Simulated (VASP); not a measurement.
# BW2 (I4/mcm) in VASP: notebook

Runs on BW2. Level: r2SCAN. Tasks: single point.

All numbers are computed with VASP 6.6.1; they aren't measurements. Logs are shortened: lines on timing, memory, paths and dates and some standing lists are left out, and cuts for length are marked.

## (1) The cell of the first run

It takes space group I4/mcm (No. 140, tetragonal). Conventional cell: a = 5.503 Å, b = 5.503 Å, c = 4.714 Å, α = 90.00°, β = 90.00°, γ = 90.00°. Within 3.1 Å of B (site symmetry 422) lie 2 B at 2.36 Å and 8 W at 2.36 Å. Within 3.1 Å of W (site symmetry m2m) lie 4 B at 2.36 Å and 11 W at 2.64 to 3.01 Å.

## (2) Single point, r2SCAN (volume scaled by 0.97, then relaxed in part)

The input, POSCAR:

```
BW2
1.0
   -2.7512584857      2.7512584857      2.3571476495
    2.7512584857     -2.7512584857      2.3571476495
    2.7512584857      2.7512584857     -2.3571476495
B W
2 4
Direct
    0.2500000000      0.2500000000      0.0000000000
    0.7500000000      0.7500000000      0.0000000000
    0.6697439497      0.1697439497      0.8394878995
    0.1697439497      0.3302560503      0.5000000000
    0.3302560503      0.8302560503      0.1605121005
    0.8302560503      0.6697439497      0.5000000000
```

The input, INCAR.step1:

```
SYSTEM = BW2
PREC = Accurate
ENCUT = 520
ISMEAR = 0
SIGMA = 0.1
LREAL = .False.
LASPH = .True.
NELM = 100
NBANDS = 40
GGA = PE
ALGO = Normal
EDIFF = 1E-4
LWAVE = .True.
LCHARG = .False.
```

The input, INCAR.step2:

```
SYSTEM = BW2
PREC = Accurate
ENCUT = 520
EDIFF = 1E-6
ISMEAR = 0
SIGMA = 0.1
LREAL = .False.
LASPH = .True.
NELM = 100
ALGO = Normal
ISIF = 2
LWAVE = .False.
LCHARG = .False.
METAGGA = R2SCAN
LMIXTAU = .True.
NBANDS = 40
ISTART = 1
```

The input, KPOINTS:

```
Automatic mesh
0
Gamma
  10 10 10
  0 0 0
```

Potentials or basis: VASP PAW PBE potentials, release 64 (B, W_sv).

Command:

```console
$ cat potpaw_PBE.64/B/POTCAR potpaw_PBE.64/W_sv/POTCAR > POTCAR
$ cp INCAR.step1 INCAR
$ mpirun -np 1 vasp_std > vasp.out
$ cp INCAR.step2 INCAR
$ mpirun -np 1 vasp_std > vasp.out
```

OUTCAR:

```text
SYSTEM = BW2
   PREC = Accurate
   ENCUT = 520
   EDIFF = 1E-6
   ISMEAR = 0
   LREAL = .False.
   LASPH = .True.
   NELM = 100
   ISIF = 2
   METAGGA = R2SCAN
   ISTART = 1

 ion  position               nearest neighbor table
   1  0.250  0.250  0.000-   3 2.36   5 2.36   4 2.36   6 2.36   4 2.36   6 2.36   5 2.36   3 2.36

   2  0.750  0.750  0.000-   3 2.36   5 2.36   4 2.36   6 2.36   6 2.36   4 2.36   3 2.36   5 2.36

   3  0.670  0.170  0.839-   1 2.36   2 2.36   1 2.36   2 2.36   5 2.64   5 2.67   5 2.67   4 2.89
                             6 2.89   6 2.89   4 2.89   4 3.01   6 3.01   6 3.01   4 3.01
   4  0.170  0.330  0.500-   2 2.36   1 2.36   1 2.36   2 2.36   6 2.64   6 2.67   6 2.67   5 2.89
                             3 2.89   5 2.89   3 2.89   3 3.01   5 3.01   5 3.01   3 3.01
   5  0.330  0.830  0.161-   1 2.36   2 2.36   1 2.36   2 2.36   3 2.64   3 2.67   3 2.67   6 2.89
                             4 2.89   6 2.89   4 2.89   6 3.01   4 3.01   4 3.01   6 3.01
   6  0.830  0.670  0.500-   1 2.36   2 2.36   2 2.36   1 2.36   4 2.64   4 2.67   4 2.67   5 2.89
                             3 2.89   5 2.89   3 2.89   3 3.01   5 3.01   3 3.01   5 3.01

  LATTYP: Found a body centered tetragonal cell.
 ALAT       =     5.5025169714
 C/A-ratio  =     0.8567525232

  Lattice vectors:

 A1 = (  -2.7512584857,   2.7512584857,   2.3571476495)
 A2 = (   2.7512584857,  -2.7512584857,   2.3571476495)
 A3 = (   2.7512584857,   2.7512584857,  -2.3571476495)

Analysis of symmetry for initial positions (statically):
=====================================================================
 Subroutine PRICEL returns:
 Original cell was already a primitive cell.

 Routine SETGRP: Setting up the symmetry group for a
 body centered tetragonal supercell.

 Subroutine GETGRP returns: Found 16 space group operations
 (whereof  8 operations were pure point group operations)
 out of a pool of 16 trial point group operations.

The static configuration has the point symmetry C_4h.
 The point group associated with its full space group is D_4h.

Analysis of symmetry for dynamics (positions and initial velocities):
=====================================================================
 Subroutine PRICEL returns:
 Original cell was already a primitive cell.

 Routine SETGRP: Setting up the symmetry group for a
 body centered tetragonal supercell.

 Subroutine GETGRP returns: Found 16 space group operations
 (whereof  8 operations were pure point group operations)
 out of a pool of 16 trial point group operations.

The dynamic configuration has the point symmetry C_4h.
 The point group associated with its full space group is D_4h.

 Subroutine INISYM returns: Found 16 space group operations
 (whereof  8 operations are pure point group operations),
 and found     1 'primitive' translations

----------------------------------------------------------------------------------------

                                     Primitive cell

  volume of cell :      71.3690

  direct lattice vectors                    reciprocal lattice vectors
    -2.751258486  2.751258486  2.357147649     0.000000000  0.181735014  0.212120781
     2.751258486 -2.751258486  2.357147649     0.181735014  0.000000000  0.212120781
     2.751258486  2.751258486 -2.357147649     0.181735014  0.181735014  0.000000000

  length of vectors
     4.549174821  4.549174821  4.549174821     0.279325690  0.279325690  0.257012122

  position of ions in fractional coordinates (direct lattice)
     0.250000000  0.250000000  0.000000000
     0.750000000  0.750000000  0.000000000
     0.669743950  0.169743950  0.839487899
     0.169743950  0.330256050  0.500000000
     0.330256050  0.830256050  0.160512101
     0.830256050  0.669743950  0.500000000

  ion indices of the primitive-cell ions
   primitive index   ion index
                 1           1
                 2           2
                 3           3
                 4           4
                 5           5
                 6           6

----------------------------------------------------------------------------------------

 KPOINTS: Automatic mesh

Automatic generation of k-mesh.
 Grid dimensions read from file:
 generate k-points for:   10   10   10

 Generating k-lattice:

  Cartesian coordinates                     Fractional coordinates (reciprocal lattice)
     0.000000000  0.018173501  0.021212078     0.100000000  0.000000000 -0.000000000
     0.018173501  0.000000000  0.021212078     0.000000000  0.100000000 -0.000000000
     0.018173501  0.018173501  0.000000000     0.000000000  0.000000000  0.100000000

  Length of vectors
     0.027932569  0.027932569  0.025701212

  Shift w.r.t. Gamma in fractional coordinates (k-lattice)
     0.000000000  0.000000000  0.000000000

 Subroutine IBZKPT returns following result:
 ===========================================

 Found    102 irreducible k-points:

 Following reciprocal coordinates:
            Coordinates               Weight
  0.000000  0.000000  0.000000      1.000000
  0.100000 -0.000000  0.000000      8.000000
  0.200000 -0.000000  0.000000      8.000000
  0.300000  0.000000  0.000000      8.000000
  0.400000  0.000000 -0.000000      8.000000
  0.500000 -0.000000  0.000000      4.000000
[... 16 lines left out ...]
  0.300000  0.300000  0.000000      8.000000
  0.400000  0.300000 -0.000000     16.000000
 [... further k-points ...]
   k-points           NKPTS =    102   k-points in BZ     NKDIM =    102   number of bands    NBANDS=     40
   number of dos      NEDOS =    301   number of ions     NIONS =      6
   total plane-waves  NPLWV =  46656
   dimension x,y,z NGX =    36 NGY =   36 NGZ =   36
   dimension x,y,z NGXF=    72 NGYF=   72 NGZF=   72
   ions per type =               2   4
   NGX,Y,Z   is equivalent  to a cutoff of  13.16, 13.16, 13.16 a.u.
   NGXF,Y,Z  is equivalent  to a cutoff of  26.31, 26.31, 26.31 a.u.
 SYSTEM =  BW2
   PREC   = accura    normal or accurate (medium, high low for compatibility)
   ISTART =      1    job   : 0-new  1-cont  2-samecut
   ICHARG =      0    charge: 1-file 2-atom 10-const
   ISPIN  =      1    spin polarized calculation?
   LNONCOLLINEAR =      F non collinear calculations
   LSORBIT =      F    spin-orbit coupling
   LASPH  =      T    aspherical Exc in radial PAW
   ENCUT  =  520.0 eV  38.22 Ry    6.18 a.u.   8.46  8.46  8.46*2*pi/ulx,y,z
   NELM   =    100;   NELMIN=  2; NELMDL=  0     # of ELM steps
   EDIFF  = 0.1E-05   stopping-criterion for ELM
   LREAL  =      F    real-space projection
   EDIFFG = 0.1E-04   stopping-criterion for IOM
   NSW    =      0    number of steps for IOM
   IBRION =     -1    ionic relax: 0-MD 1-quasi-New 2-CG
   NFREE  =      0    steps in history (QN), initial steepest desc. (CG)
   ISIF   =      2    stress and relaxation
   ISYM   =      2    0-nonsym 1-usesym 2-fastsym
   POTIM  = 0.5000    time-step for ionic-motion
   TEBEG  =    0.0;   TEEND  =   0.0 temperature during run
   PSTRESS=    0.0 pullay stress
   NELECT =      62.0000    total number of electrons
   NUPDOWN=      -1.0000    fix difference up-down
   EMIN   =  10.00;   EMAX   =-10.00  energy-range for DOS
   EFERMI =   0.00;   METHOD = LEGACY
   ISMEAR =     0;   SIGMA  =   0.10  broadening in eV -4-tet -1-fermi 0-gaus
   EFERMI_NEDOS =   21; number of points for ismear=-14 and -15
   IALGO  =     38    algorithm
   IMIX   =      4    mixing-type and parameters
     AMIX     =   0.40;   BMIX     =  1.00
     AMIX_MAG =   1.60;   BMIX_MAG =  1.00
  volume/ion in A,a.u.               =      11.89        80.27
  Fermi-wavevector in a.u.,A,eV,Ry     =   1.562076  2.951896 33.199330  2.440082
  Thomas-Fermi vector in A             =   2.665048
   LORBIT       =      0    0 simple, 1 ext, 2 COOP (PROOUT), +10 PAW based schemes
   METAGGA = R2SCAN    functional components
   LHFCALC =     F    Hartree Fock is set to
   AEXX    =    0.0000 exact exchange contribution
   IVDW    =     0    specifies the selected vdW correction
   LEPSILON=     F    determine dielectric tensor
   LRPA    =     F    only Hartree local field effects (RPA)
 non-spin polarized calculation
 Gauss-broadening in eV      SIGMA  =   0.10
  energy-cutoff  :      520.00
  volume of cell :       71.37
 maximum number of plane-waves:      1965
 NGX is ok and might be reduce to    36
   NGX = 17   NGY = 17   NGZ = 17

 number of electron      62.0000000 magnetization

 Free energy of the ion-electron system (eV)
  ---------------------------------------------------
  ext. energy  EPLUGINS =         0.00000000
  ---------------------------------------------------
  free energy    TOTEN  =      -221.55082961 eV

  energy without entropy =     -221.53397871  energy(sigma->0) =     -221.54240416

 E-fermi :  11.8556     XC(G=0): -15.1533

 val. band max:       11.8520542624   @ k =  -0.4000   0.5000   0.4000
 cond. band min:      11.8618259730   @ k =  -0.3000   0.3000   0.3000
 fundamental gap:      0.0097717106
 Fermi energy:        11.8555997784

 k-point     1 :       0.0000    0.0000    0.0000
  band No.  band energies     occupation
      1     -64.2607      2.00000
      2     -64.1494      2.00000
      3     -64.0601      2.00000
      4     -64.0601      2.00000
      5     -28.2707      2.00000
      6     -28.2132      2.00000
[... 32 lines left out ...]
     39      18.0044      0.00000
     40      18.3164      0.00000

 k-point     2 :       0.1000   -0.0000    0.0000
  band No.  band energies     occupation
      1     -64.2556      2.00000
      2     -64.1485      2.00000
      3     -64.0637      2.00000
      4     -64.0626      2.00000
      5     -28.2946      2.00000
      6     -28.2414      2.00000
[... 935 lines left out ...]
     39      16.1893      0.00000
     40      16.6057      0.00000

 k-point    24 :       0.4000    0.3000   -0.0000
  band No.  band energies     occupation
      1     -64.1828      2.00000
      2     -64.1401      2.00000
      3     -64.1266      2.00000
      4     -64.0821      2.00000
      5     -28.3998      2.00000
      6     -28.2523      2.00000
[... 32 lines left out ...]
     39      16.0771      0.00000
     40      16.6251      0.00000

 [... further k-points ...]

------------------------ aborting loop because EDIFF is reached ----------------------------------------

  FORCE on cell =-STRESS in cart. coord.  units (eV):
  Direction    XX          YY          ZZ          XY          YZ          ZX
  --------------------------------------------------------------------------------------
  -------------------------------------------------------------------------------------
  Total        5.5421876      5.5421876      5.5444222      0.0000000      0.0000000      0.0000000
  in kB      124.4177183    124.4177183    124.4678848      0.0000000      0.0000000      0.0000000
  external PRESSURE =     124.4344405 kB  Pullay stress =       0.0000000 kB

 VOLUME and BASIS-vectors are now :
 -----------------------------------------------------------------------------
  energy-cutoff  :      520.00
  volume of cell :       71.37
      direct lattice vectors                 reciprocal lattice vectors
    -2.751258486  2.751258486  2.357147649     0.000000000  0.181735014  0.212120781
     2.751258486 -2.751258486  2.357147649     0.181735014  0.000000000  0.212120781
     2.751258486  2.751258486 -2.357147649     0.181735014  0.181735014  0.000000000

 POSITION                                       TOTAL-FORCE (eV/Angst)
 -----------------------------------------------------------------------------------
      0.00000      0.00000      1.17857        -0.000000     -0.000000      0.000000
      0.00000      0.00000      3.53572         0.000000     -0.000000      0.000000
      0.93402      3.68528     -0.00000         0.005013      0.005013      0.000000
      1.81724      0.93402      0.00000        -0.005013      0.005013      0.000000
      1.81724     -0.93402      2.35715        -0.005013     -0.005013     -0.000000
      0.93402      1.81724      2.35715         0.005013     -0.005013      0.000000
 -----------------------------------------------------------------------------------
    total drift:                                0.000000      0.000000     -0.000000

  FREE ENERGIE OF THE ION-ELECTRON SYSTEM (eV)
  ---------------------------------------------------
  free  energy   TOTEN  =      -221.5508296120 eV

  energy  without entropy=     -221.5339787053  energy(sigma->0) =     -221.54240416
```

It took 7.4 min on 1 thread of Intel Xeon 6975P-C (Granite Rapids), shared host; peak memory 0.37 GiB.

Results:

- Free energy: -221.5508 eV
- Pressure: 12.4 GPa
- Largest force: 0.007 eV/Å
- Band gap on the k mesh: zero (band 31 reaches 12.18 eV, above the bottom of band 32 at 11.17 eV)

Forces in eV/Å, atoms in the order of the input:
```
B    0.000  0.000  0.000
B    0.000  0.000  0.000
W    0.005  0.005  0.000
W   -0.005  0.005  0.000
W   -0.005 -0.005  0.000
W    0.005 -0.005  0.000
```

Caveat: the PAW data sets were made with another functional, which shifts forces and pressure a little; spin-orbit coupling is left out, which moves the levels of the heavy elements.

(Continued in part 2 of 2.)
